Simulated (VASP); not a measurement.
# Which magnetic order does YbAs take?, part 2 of 3

Aim: compare collinear orders of YbAs. The start is a cell from a database of measured crystal structures.

VASP 6.6.1, plane waves and PAW; the level of theory is named at each step.

Still holding for the runs below: DFT+U on an f shell has many metastable occupations, and no search among them was made.

So far. Step 2 (Magnetic order, 2 atoms, start order ferro): The largest moment at the end is 0.00 μB, and the moments of the cell sum to 0.00 μB.

**3. Magnetic order, 4 atoms, start order antiferro q=(0,0,1/2)**

This step: PBE, DFT+U (Yb f 6 eV), spin-polarised, from moments of both signs; plane waves and PAW (Yb, As) (VASP 6.6.1).

System of this step: YbAs. The structure is cubic, space group Fm-3m (No. 225). The conventional cell has a = 5.698 Å, b = 5.698 Å, c = 5.698 Å, α = 90.00°, β = 90.00°, γ = 90.00°. Nearest to Yb lie 6 As at 2.85 Å. As has 6 Yb at 2.85 Å nearest. Farther neighbours are not listed.

INCAR

```
SYSTEM = YbAs
PREC = Accurate
ENCUT = 420
EDIFF = 1E-06
NELM = 150
ISMEAR = -1
SIGMA = 0.05
LREAL = .FALSE.
ALGO = Normal
GGA = PE
NBANDS = 40
ISPIN = 2
MAGMOM = 1 -1 0 0
LDAU = .TRUE.
LDAUTYPE = 2
LDAUL = 3 -1
LDAUU = 6 0
LDAUJ = 0 0
LDAUPRINT = 1
LASPH = .TRUE.
LMAXMIX = 6
AMIX = 0.2
BMIX = 1E-04
AMIX_MAG = 0.8
BMIX_MAG = 1E-04
LORBIT = 11
LWAVE = .FALSE.
LCHARG = .TRUE.
KPAR = 4
```

POSCAR

```
YbAs
1.0
    0.0000000000      2.8490000000      2.8490000000
    2.8490000000      0.0000000000      2.8490000000
    5.6980000000      5.6980000000      0.0000000000
Yb As
2 2
Direct
    0.0000000000      0.0000000000      0.0000000000
    0.0000000000      0.0000000000      0.5000000000
    0.5000000000      0.5000000000      0.2500000000
    0.5000000000      0.5000000000      0.7500000000
```

KPOINTS

```
Automatic mesh
0
Gamma
12 12 6
0 0 0
```

PAW data sets: Yb and As (PBE family, release 64).

On the command line:

```console
> mpirun -np 4 vasp_std
```

Log:

```text
[banner, memory and clock lines left out]
running    4 mpi-ranks, on    1 nodes
 distrk:  each k-point on    1 cores,    4 groups
 distr:  one band on    1 cores,    1 groups

 POSCAR found type information on POSCAR YbAs
 POSCAR found :  2 types and       4 ions
 LDA part: xc-table for (Slater+PW92), standard interpolation
|                                                                             |
|           W    W    AA    RRRRR   N    N  II  N    N   GGGG   !!!           |
|           W    W   A  A   R    R  NN   N  II  NN   N  G    G  !!!           |
|           W    W  A    A  R    R  N N  N  II  N N  N  G       !!!           |
|           W WW W  AAAAAA  RRRRR   N  N N  II  N  N N  G  GGG   !            |
|           WW  WW  A    A  R   R   N   NN  II  N   NN  G    G                |
|           W    W  A    A  R    R  N    N  II  N    N   GGGG   !!!           |
|                                                                             |
|     Your reciprocal lattice and k-lattice belong to different lattice       |
|     classes:                                                                |
|                                                                             |
|        The reciprocal lattice is rhombohedral (trigonal),                   |
|        whereas your k-lattice is body-centered cubic.                       |
|                                                                             |
|     Results are often still useful ...                                      |
|                                                                             |

 POSCAR, INCAR and KPOINTS ok, starting setup
 FFT: planning ... GRIDC
 FFT: planning ... GRID_SOFT
 FFT: planning ... GRID
 WAVECAR not read
 entering main loop
       N       E                     dE             d eps       ncg     rms          rms(c)
DAV:   1     0.412408133991E+03    0.41241E+03   -0.17045E+04 24456   0.796E+03
DAV:   2     0.659650915388E+02   -0.34644E+03   -0.32540E+03 23352   0.108E+03
DAV:   3    -0.275529322281E+01   -0.68720E+02   -0.66866E+02 20176   0.208E+02
DAV:   4    -0.146489674696E+02   -0.11894E+02   -0.11749E+02 27920   0.844E+01
DAV:   5    -0.179051777452E+02   -0.32562E+01   -0.32467E+01 30304   0.342E+01    0.550E+01
DAV:   6    -0.183539421653E+02   -0.44876E+00   -0.61314E+00 27928   0.803E+01    0.333E+01
DAV:   7    -0.185090658624E+02   -0.15512E+00   -0.20496E+00 25664   0.718E+01    0.236E+01
DAV:   8    -0.187291603708E+02   -0.22009E+00   -0.49454E+00 21224   0.100E+02    0.224E+01
DAV:   9    -0.182984598005E+02    0.43070E+00   -0.20232E+00 28824   0.796E+01    0.524E+00
DAV:  10    -0.183399772429E+02   -0.41517E-01   -0.51620E-01 29656   0.195E+01    0.502E+00
DAV:  11    -0.183546609038E+02   -0.14684E-01   -0.12335E-01 31304   0.634E+00    0.506E+00
DAV:  12    -0.183500355257E+02    0.46254E-02   -0.76731E-02 28072   0.805E+00    0.360E+00
DAV:  13    -0.183503546590E+02   -0.31913E-03   -0.29056E-02 29640   0.995E+00    0.375E+00
DAV:  14    -0.183527162668E+02   -0.23616E-02   -0.22182E-02 31072   0.955E-01    0.390E+00
DAV:  15    -0.183521686173E+02    0.54765E-03   -0.29015E-03 28272   0.268E+00    0.299E+00
DAV:  16    -0.183532506890E+02   -0.10821E-02   -0.30760E-03 29768   0.233E+00    0.216E+00
DAV:  17    -0.183537491368E+02   -0.49845E-03   -0.14216E-03 29520   0.199E+00    0.171E+00
DAV:  18    -0.183541337574E+02   -0.38462E-03   -0.50649E-03 29424   0.588E+00    0.510E-01
DAV:  19    -0.183541968249E+02   -0.63068E-04   -0.67321E-04 28672   0.410E-01    0.355E-01
DAV:  20    -0.183541627562E+02    0.34069E-04   -0.28205E-04 29728   0.156E+00    0.298E-01
DAV:  21    -0.183541546825E+02    0.80738E-05   -0.13510E-04 30112   0.472E-01    0.126E-01
DAV:  22    -0.183541627002E+02   -0.80177E-05   -0.90855E-05 27136   0.122E-01    0.971E-02
DAV:  23    -0.183541633975E+02   -0.69726E-06   -0.21917E-06 13320   0.502E-02
   1 F= -.18354163E+02 E0= -.18336129E+02  d E =-.360686E-01  mag=     0.0000
```

The job ended after 5.2 min (4 MPI ranks of Intel Xeon Platinum 8259CL at 2.50GHz (Skylake/Cascade Lake), shared host; peak memory 2.1 GiB).

OUTCAR, selected parts (step 3):

```text
  LATTYP: Found a trigonal (rhomboedric) cell.
 ALAT       =     6.9785962772
 COS(alpha) =     0.8333333333

 Subroutine GETGRP returns: Found 12 space group operations
 (whereof 12 operations were pure point group operations)

The static configuration has the point symmetry D_3d.

 Found     98 irreducible k-points:

   k-points           NKPTS =     98   k-points in BZ     NKDIM =     98   number of bands    NBANDS=     40

   dimension x,y,z NGX =    28 NGY =   28 NGZ =   54
   dimension x,y,z NGXF=    56 NGYF=   56 NGZF=  108

   ENCUT  =  420.0 eV  30.87 Ry    5.56 a.u.   6.73  6.73 13.47*2*pi/ulx,y,z

   NELECT =      58.0000    total number of electrons

atom =   1  type =  1  l = 3

 onsite density matrix

spin component  1

  0.9702 -0.0000 -0.0113  0.0000  0.0000  0.0000 -0.0000
 -0.0000  0.9906 -0.0000 -0.0000 -0.0000 -0.0000  0.0000
 -0.0113 -0.0000  0.9760  0.0000  0.0000  0.0000 -0.0000
  0.0000 -0.0000  0.0000  0.9614  0.0000 -0.0000 -0.0000
  0.0000 -0.0000  0.0000  0.0000  0.9760 -0.0000  0.0113
  0.0000 -0.0000  0.0000 -0.0000 -0.0000  0.9847  0.0000
 -0.0000  0.0000 -0.0000 -0.0000  0.0113  0.0000  0.9702

spin component  2

  0.9708 -0.0000 -0.0110  0.0000  0.0000 -0.0000 -0.0000
 -0.0000  0.9907 -0.0000 -0.0000 -0.0000  0.0000  0.0000
 -0.0110 -0.0000  0.9764  0.0000  0.0000 -0.0000 -0.0000
  0.0000 -0.0000  0.0000  0.9623  0.0000 -0.0000 -0.0000
  0.0000 -0.0000  0.0000  0.0000  0.9764  0.0000  0.0110
 -0.0000  0.0000 -0.0000 -0.0000  0.0000  0.9849 -0.0000
 -0.0000  0.0000 -0.0000 -0.0000  0.0110 -0.0000  0.9708

 occupancies and eigenvectors

  o =  0.9614  v = -0.6229  0.0000 -0.4823  0.2080  0.3546  0.0007 -0.4587  0.0000  0.0000  0.0000  0.0000  0.0000  0.0000  0.0000      0.0000  0.0000  0.0000  0.0000  0.0000  0.0000  0.0000  0.0000  0.0000  0.0000  0.0000  0.0000  0.0000  0.0000
  o =  0.9614  v =  0.1692  0.0000  0.1320 -0.7896  0.3525  0.0002 -0.4542  0.0000  0.0000  0.0000  0.0000  0.0000  0.0000  0.0000      0.0000  0.0000  0.0000  0.0000  0.0000  0.0000  0.0000  0.0000  0.0000  0.0000  0.0000  0.0000  0.0000  0.0000
  o =  0.9615  v =  0.4564  0.0001  0.3536  0.5774  0.3536 -0.0000 -0.4564  0.0000  0.0000  0.0000  0.0000  0.0000  0.0000  0.0000      0.0000  0.0000  0.0000  0.0000  0.0000  0.0000  0.0000  0.0000  0.0000  0.0000  0.0000  0.0000  0.0000  0.0000
  o =  0.9623  v =  0.0000  0.0000  0.0000  0.0000  0.0000  0.0000  0.0000 -0.1344 -0.0000 -0.1036  0.7765 -0.3714  0.0001  0.4799      0.0000  0.0000  0.0000  0.0000  0.0000  0.0000  0.0000  0.0000  0.0000  0.0000  0.0000  0.0000  0.0000  0.0000
  o =  0.9623  v =  0.0000  0.0000  0.0000  0.0000  0.0000  0.0000  0.0000 -0.6314  0.0000 -0.4892  0.2524  0.3348 -0.0004 -0.4317      0.0000  0.0000  0.0000  0.0000  0.0000  0.0000  0.0000  0.0000  0.0000  0.0000  0.0000  0.0000  0.0000  0.0000
  o =  0.9623  v =  0.0000  0.0000  0.0000  0.0000  0.0000  0.0000  0.0000 -0.4564 -0.0003 -0.3536 -0.5774 -0.3536 -0.0000  0.4564      0.0000  0.0000  0.0000  0.0000  0.0000  0.0000  0.0000  0.0000  0.0000  0.0000  0.0000  0.0000  0.0000  0.0000
  o =  0.9847  v = -0.3536 -0.0000  0.4564 -0.0000 -0.4564 -0.5774 -0.3536  0.0000  0.0000  0.0000  0.0000  0.0000  0.0000  0.0000      0.0000  0.0000  0.0000  0.0000  0.0000  0.0000  0.0000  0.0000  0.0000  0.0000  0.0000  0.0000  0.0000  0.0000
  o =  0.9847  v =  0.4985 -0.0000 -0.6436 -0.0006 -0.2786 -0.4611 -0.2167  0.0000  0.0000  0.0000  0.0000  0.0000  0.0000  0.0000      0.0000  0.0000  0.0000  0.0000  0.0000  0.0000  0.0000  0.0000  0.0000  0.0000  0.0000  0.0000  0.0000  0.0000
  o =  0.9847  v =  0.0388 -0.0000 -0.0489 -0.0004 -0.5823  0.6738 -0.4506  0.0000  0.0000  0.0000  0.0000  0.0000  0.0000  0.0000      0.0000  0.0000  0.0000  0.0000  0.0000  0.0000  0.0000  0.0000  0.0000  0.0000  0.0000  0.0000  0.0000  0.0000
  o =  0.9849  v =  0.0000  0.0000  0.0000  0.0000  0.0000  0.0000  0.0000  0.1645  0.0000 -0.2117 -0.0001  0.4219 -0.8019  0.3272      0.0000  0.0000  0.0000  0.0000  0.0000  0.0000  0.0000  0.0000  0.0000  0.0000  0.0000  0.0000  0.0000  0.0000
  o =  0.9849  v =  0.0000  0.0000  0.0000  0.0000  0.0000  0.0000  0.0000 -0.4722 -0.0000  0.6098 -0.0004  0.4886  0.1535  0.3781      0.0000  0.0000  0.0000  0.0000  0.0000  0.0000  0.0000  0.0000  0.0000  0.0000  0.0000  0.0000  0.0000  0.0000
  o =  0.9849  v =  0.0000  0.0000  0.0000  0.0000  0.0000  0.0000  0.0000  0.3536 -0.0000 -0.4564 -0.0000  0.4564  0.5774  0.3536      0.0000  0.0000  0.0000  0.0000  0.0000  0.0000  0.0000  0.0000  0.0000  0.0000  0.0000  0.0000  0.0000  0.0000
  o =  0.9906  v = -0.0001  1.0000 -0.0000 -0.0001 -0.0000 -0.0000  0.0001  0.0000  0.0000  0.0000  0.0000  0.0000  0.0000  0.0000      0.0000  0.0000  0.0000  0.0000  0.0000  0.0000  0.0000  0.0000  0.0000  0.0000  0.0000  0.0000  0.0000  0.0000
  o =  0.9907  v =  0.0000  0.0000  0.0000  0.0000  0.0000  0.0000  0.0000 -0.0002  1.0000 -0.0001 -0.0002 -0.0001  0.0000  0.0002      0.0000  0.0000  0.0000  0.0000  0.0000  0.0000  0.0000  0.0000  0.0000  0.0000  0.0000  0.0000  0.0000  0.0000

atom =   2  type =  1  l = 3

 onsite density matrix

spin component  1

  0.9708 -0.0000 -0.0110  0.0000  0.0000 -0.0000 -0.0000
 -0.0000  0.9907 -0.0000 -0.0000 -0.0000 -0.0000  0.0000
 -0.0110 -0.0000  0.9764  0.0000  0.0000 -0.0000 -0.0000
  0.0000 -0.0000  0.0000  0.9623  0.0000 -0.0000 -0.0000
[...]
o =  0.9623  v = -0.4564 -0.0003 -0.3536 -0.5774 -0.3536  0.0000  0.4564  0.0000  0.0000  0.0000  0.0000  0.0000  0.0000  0.0000      0.0000  0.0000  0.0000  0.0000  0.0000  0.0000  0.0000  0.0000  0.0000  0.0000  0.0000  0.0000  0.0000  0.0000
  o =  0.9847  v =  0.0000  0.0000  0.0000  0.0000  0.0000  0.0000  0.0000  0.3536 -0.0000 -0.4564  0.0000  0.4564  0.5774  0.3536      0.0000  0.0000  0.0000  0.0000  0.0000  0.0000  0.0000  0.0000  0.0000  0.0000  0.0000  0.0000  0.0000  0.0000
  o =  0.9847  v =  0.0000  0.0000  0.0000  0.0000  0.0000  0.0000  0.0000 -0.3171  0.0000  0.4103  0.0001 -0.2273  0.8055 -0.1752      0.0000  0.0000  0.0000  0.0000  0.0000  0.0000  0.0000  0.0000  0.0000  0.0000  0.0000  0.0000  0.0000  0.0000
  o =  0.9847  v =  0.0000  0.0000  0.0000  0.0000  0.0000  0.0000  0.0000 -0.3866  0.0000  0.4983  0.0007  0.6042 -0.1337  0.4683      0.0000  0.0000  0.0000  0.0000  0.0000  0.0000  0.0000  0.0000  0.0000  0.0000  0.0000  0.0000  0.0000  0.0000
  o =  0.9849  v =  0.1248 -0.0000 -0.1619  0.0003 -0.6219  0.5824 -0.4819  0.0000  0.0000  0.0000  0.0000  0.0000  0.0000  0.0000      0.0000  0.0000  0.0000  0.0000  0.0000  0.0000  0.0000  0.0000  0.0000  0.0000  0.0000  0.0000  0.0000  0.0000
  o =  0.9849  v = -0.4842 -0.0000  0.6249 -0.0003  0.1728  0.5723  0.1333  0.0000  0.0000  0.0000  0.0000  0.0000  0.0000  0.0000      0.0000  0.0000  0.0000  0.0000  0.0000  0.0000  0.0000  0.0000  0.0000  0.0000  0.0000  0.0000  0.0000  0.0000
  o =  0.9849  v =  0.3536  0.0000 -0.4564  0.0000  0.4564  0.5774  0.3536  0.0000  0.0000  0.0000  0.0000  0.0000  0.0000  0.0000      0.0000  0.0000  0.0000  0.0000  0.0000  0.0000  0.0000  0.0000  0.0000  0.0000  0.0000  0.0000  0.0000  0.0000
  o =  0.9906  v =  0.0000  0.0000  0.0000  0.0000  0.0000  0.0000  0.0000  0.0001 -1.0000  0.0000  0.0001  0.0000 -0.0000 -0.0001      0.0000  0.0000  0.0000  0.0000  0.0000  0.0000  0.0000  0.0000  0.0000  0.0000  0.0000  0.0000  0.0000  0.0000
  o =  0.9907  v = -0.0002  1.0000 -0.0001 -0.0002 -0.0001 -0.0000  0.0002  0.0000  0.0000  0.0000  0.0000  0.0000  0.0000  0.0000      0.0000  0.0000  0.0000  0.0000  0.0000  0.0000  0.0000  0.0000  0.0000  0.0000  0.0000  0.0000  0.0000  0.0000

 E-fermi :   2.5232

 spin component 1
 k-point     1 :       0.0000    0.0000    0.0000
  band No.  band energies     occupation
    ...
     23       1.6801      1.00000
     24       1.6838      1.00000
     25       1.7571      1.00000
     26       1.7584      1.00000
     27       1.7584      1.00000
     28       4.1714      0.00000
     29       4.1714      0.00000
     30       4.1714      0.00000
     31       5.9386      0.00000
     32       5.9386      0.00000
    ...

 k-point     2 :       0.0833    0.0000    0.0000
  band No.  band energies     occupation
    ...
     23       1.6802      1.00000
     24       1.7169      1.00000
     25       1.7568      1.00000
     26       1.7612      1.00000
     27       1.8560      1.00000
     28       3.5169      0.00000
     29       3.8525      0.00000
     30       3.8526      0.00000
     31       6.0845      0.00000
     32       6.1147      0.00000
    ...

 k-point     3 :       0.1667    0.0000    0.0000
  band No.  band energies     occupation
    ...
     23       1.6808      1.00000
     24       1.7171      1.00000
     25       1.7533      1.00000
     26       1.7762      1.00000
     27       2.0798      0.99986
     28       2.5327      0.45250
     29       3.2517      0.00000
     30       3.2518      0.00000
     31       6.1729      0.00000
     32       6.5112      0.00000
    ...

 k-point     4 :       0.2500    0.0000    0.0000
  band No.  band energies     occupation
    ...
     24       1.7131      1.00000
     25       1.7489      1.00000
     26       1.8281      1.00000
     27       1.9981      0.99997
     28       2.3568      0.96536
     29       2.6787      0.04269
     30       2.6788      0.04262
     31       5.7237      0.00000
     32       6.3230      0.00000
     33       7.0872      0.00000
    ...

  Total        2.9980841      2.9980841      2.9980841     -0.0007696      0.0007696      0.0007696
  in kB       51.9298478     51.9298478     51.9298478     -0.0133303      0.0133303      0.0133303
  external PRESSURE =      51.9298478 kB  Pullay stress =       0.0000000 kB

  energy-cutoff  :      420.00
  volume of cell :       92.50
      direct lattice vectors                 reciprocal lattice vectors
     0.000000000  2.849000000  2.849000000    -0.175500176  0.175500176  0.175500176
     2.849000000  0.000000000  2.849000000     0.175500176 -0.175500176  0.175500176
     5.698000000  5.698000000  0.000000000     0.087750088  0.087750088 -0.087750088

 POSITION                                       TOTAL-FORCE (eV/Angst)
 -----------------------------------------------------------------------------------
      0.00000      0.00000      0.00000        -0.000000     -0.000000      0.000000
      2.84900      2.84900      0.00000         0.000000      0.000000      0.000000
      2.84900      2.84900      2.84900        -0.000000      0.000000     -0.000000
      5.69800      5.69800      2.84900        -0.000000      0.000000     -0.000000
 -----------------------------------------------------------------------------------
    total drift:                                0.000000      0.000000     -0.000000

  FREE ENERGIE OF THE ION-ELECTRON SYSTEM (eV)
  ---------------------------------------------------
  free  energy   TOTEN  =       -18.3541633975 eV

  energy  without entropy=      -18.3180947655  energy(sigma->0) =      -18.33612908

 total charge
# of ion       s       p       d       f       tot
--------------------------------------------------
    1        2.133   6.079   0.448  13.652  22.312
    2        2.133   6.079   0.448  13.652  22.312
    3        1.230   1.613   0.014   0.000   2.857
    4        1.230   1.613   0.014   0.000   2.857
--------------------------------------------------
tot          6.724  15.384   0.925  27.305  50.338

 magnetization (x)
# of ion       s       p       d       f       tot
--------------------------------------------------
    1        0.000   0.000   0.000  -0.002  -0.002
    2       -0.000  -0.000  -0.000   0.002   0.002
    3        0.000   0.000   0.000   0.000   0.000
    4        0.000   0.000   0.000   0.000   0.000
--------------------------------------------------
tot          0.000   0.000   0.000   0.000   0.000

[... 6 further parts left out ...]
```

Numbers from this step:

```
electronic cycles       : 23
electrons               : 58
free energy (TOTEN)     : -18.35 eV
energy at zero smearing : -18.34 eV
Fermi energy            : 2.523 eV
```

Spin moment in the PAW sphere by atom:

| atom | spin moment in the PAW sphere (μB) |
| --- | --- |
| Yb1 | -0.0020 |
| Yb2 | 0.0020 |
| As3 | 0.0000 |
| As4 | 0.0000 |

(Part 2 of 3 ends here.)

[Lines on the potential files, build, host, timing and source positions are cut from VASP's logs without a mark.]

[Logs are printed without paths, hosts, clocks, repeated set-up lines and the standing remarks that a program may print on its own settings, such as how far it seeks lower states.]

[Hosts, paths, dates, database ids (printed as entryN), source tags and the programs' standing remarks are cut or masked in the printed files.]

[Runs that stopped without an error message from VASP are left out.]

[In band tables of VASP the shares of atoms and orbitals are scaled to a sum of 1 inside the atoms' spheres.]
